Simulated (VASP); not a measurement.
# PtSe₂: training a machine-learned force field on the fly

PtSe₂, P-3m1 (no. 164), 36 atoms in the cell. PBE, on-the-fly training of a machine-learned force field; PAW potentials Pt, Se (PBE set).

Ensemble: NpT.

## Input

INCAR.step1:
```
SYSTEM = PtSe2
ALGO = Normal
EDIFF = 1E-5
ENCUT = 300
GGA = PE
IBRION = 0
ISIF = 3
ISMEAR = 0
ISYM = 0
LANGEVIN_GAMMA = 10 10
LANGEVIN_GAMMA_L = 10
LASPH = .True.
LCHARG = .False.
LREAL = Auto
LWAVE = .False.
MDALGO = 3
ML_LMLFF = .True.
ML_MODE = train
NCORE = 4
NELM = 60
NSW = 2500
PMASS = 100
POTIM = 3.0
PREC = Normal
RANDOM_SEED = 901745 0 0
SIGMA = 0.05
TEBEG = 150
TEEND = 650
```

INCAR.step2:
```
SYSTEM = PtSe2
ALGO = Normal
EDIFF = 1E-5
ENCUT = 300
GGA = PE
ISMEAR = 0
ISYM = 0
LASPH = .True.
LCHARG = .False.
LREAL = Auto
LWAVE = .False.
ML_LMLFF = .True.
ML_MODE = refit
NCORE = 4
NELM = 60
PREC = Normal
SIGMA = 0.05
```

KPOINTS:
```
k-points
0
Monkhorst-Pack
  1 2 1
```

POSCAR:
```
PtSe2
1.0
   11.1720000000      0.0000000000      0.0000000000
   -3.7240000000      6.4501572074      0.0000000000
    0.0000000000      0.0000000000     10.1240000000
Pt Se
12 24
Direct
    0.0000000000      0.0000000000      0.0000000000
    0.0000000000      0.0000000000      0.5000000000
    0.0000000000      0.5000000000      0.0000000000
    0.0000000000      0.5000000000      0.5000000000
    0.3333333333      0.0000000000      0.0000000000
    0.3333333333      0.0000000000      0.5000000000
    0.3333333333      0.5000000000      0.0000000000
    0.3333333333      0.5000000000      0.5000000000
    0.6666666667      0.0000000000      0.0000000000
    0.6666666667      0.0000000000      0.5000000000
    0.6666666667      0.5000000000      0.0000000000
    0.6666666667      0.5000000000      0.5000000000
    0.2222222222      0.1666666666      0.3750000000
    0.2222222222      0.1666666666      0.8750000000
    0.2222222222      0.6666666666      0.3750000000
    0.2222222222      0.6666666666      0.8750000000
    0.5555555556      0.1666666666      0.3750000000
    0.5555555556      0.1666666666      0.8750000000
    0.5555555556      0.6666666666      0.3750000000
    0.5555555556      0.6666666666      0.8750000000
    0.8888888889      0.1666666666      0.3750000000
    0.8888888889      0.1666666666      0.8750000000
    0.8888888889      0.6666666666      0.3750000000
    0.8888888889      0.6666666666      0.8750000000
    0.1111111111      0.3333333334      0.1250000000
    0.1111111111      0.3333333334      0.6250000000
    0.1111111111      0.8333333333      0.1250000000
    0.1111111111      0.8333333333      0.6250000000
    0.4444444444      0.3333333334      0.1250000000
    0.4444444444      0.3333333334      0.6250000000
    0.4444444444      0.8333333333      0.1250000000
    0.4444444444      0.8333333333      0.6250000000
    0.7777777778      0.3333333334      0.1250000000
    0.7777777778      0.3333333334      0.6250000000
    0.7777777778      0.8333333333      0.1250000000
    0.7777777778      0.8333333333      0.6250000000
```

Commands (each step's output is kept before the next begins):
```
cat potpaw_PBE.64/Pt/POTCAR potpaw_PBE.64/Se/POTCAR > POTCAR
cp INCAR.step1 INCAR
mpirun -np 8 vasp_std > vasp.out
cp ML_ABN ../ML_AB1
cp ML_FFN ../ML_FFB
cp ML_ABN ML_AB
cp INCAR.step2 INCAR
mpirun -np 8 vasp_std > vasp.out
cp ML_FFN ../ML_FF
```

## Result

- Force error on the training data (eV/Å): 0.0343
- Energy error on the training data (eV/atom): 0.00100
- Steps with first-principles forces: 152
- Steps in all: 2500

Stages of the training:

| From (K) | To (K) | Steps | With first-principles forces | Force error (eV/Å) |
|---|---|---|---|---|
| 150 | 650 | 2500 | 152 | 0.0364 |

The force field was trained in 2500 steps, 152 of them with a first-principles calculation.

VASP 6.6.1 took 792 s on 8 cores (Intel Xeon 6975P-C (Granite Rapids)), a shared host.
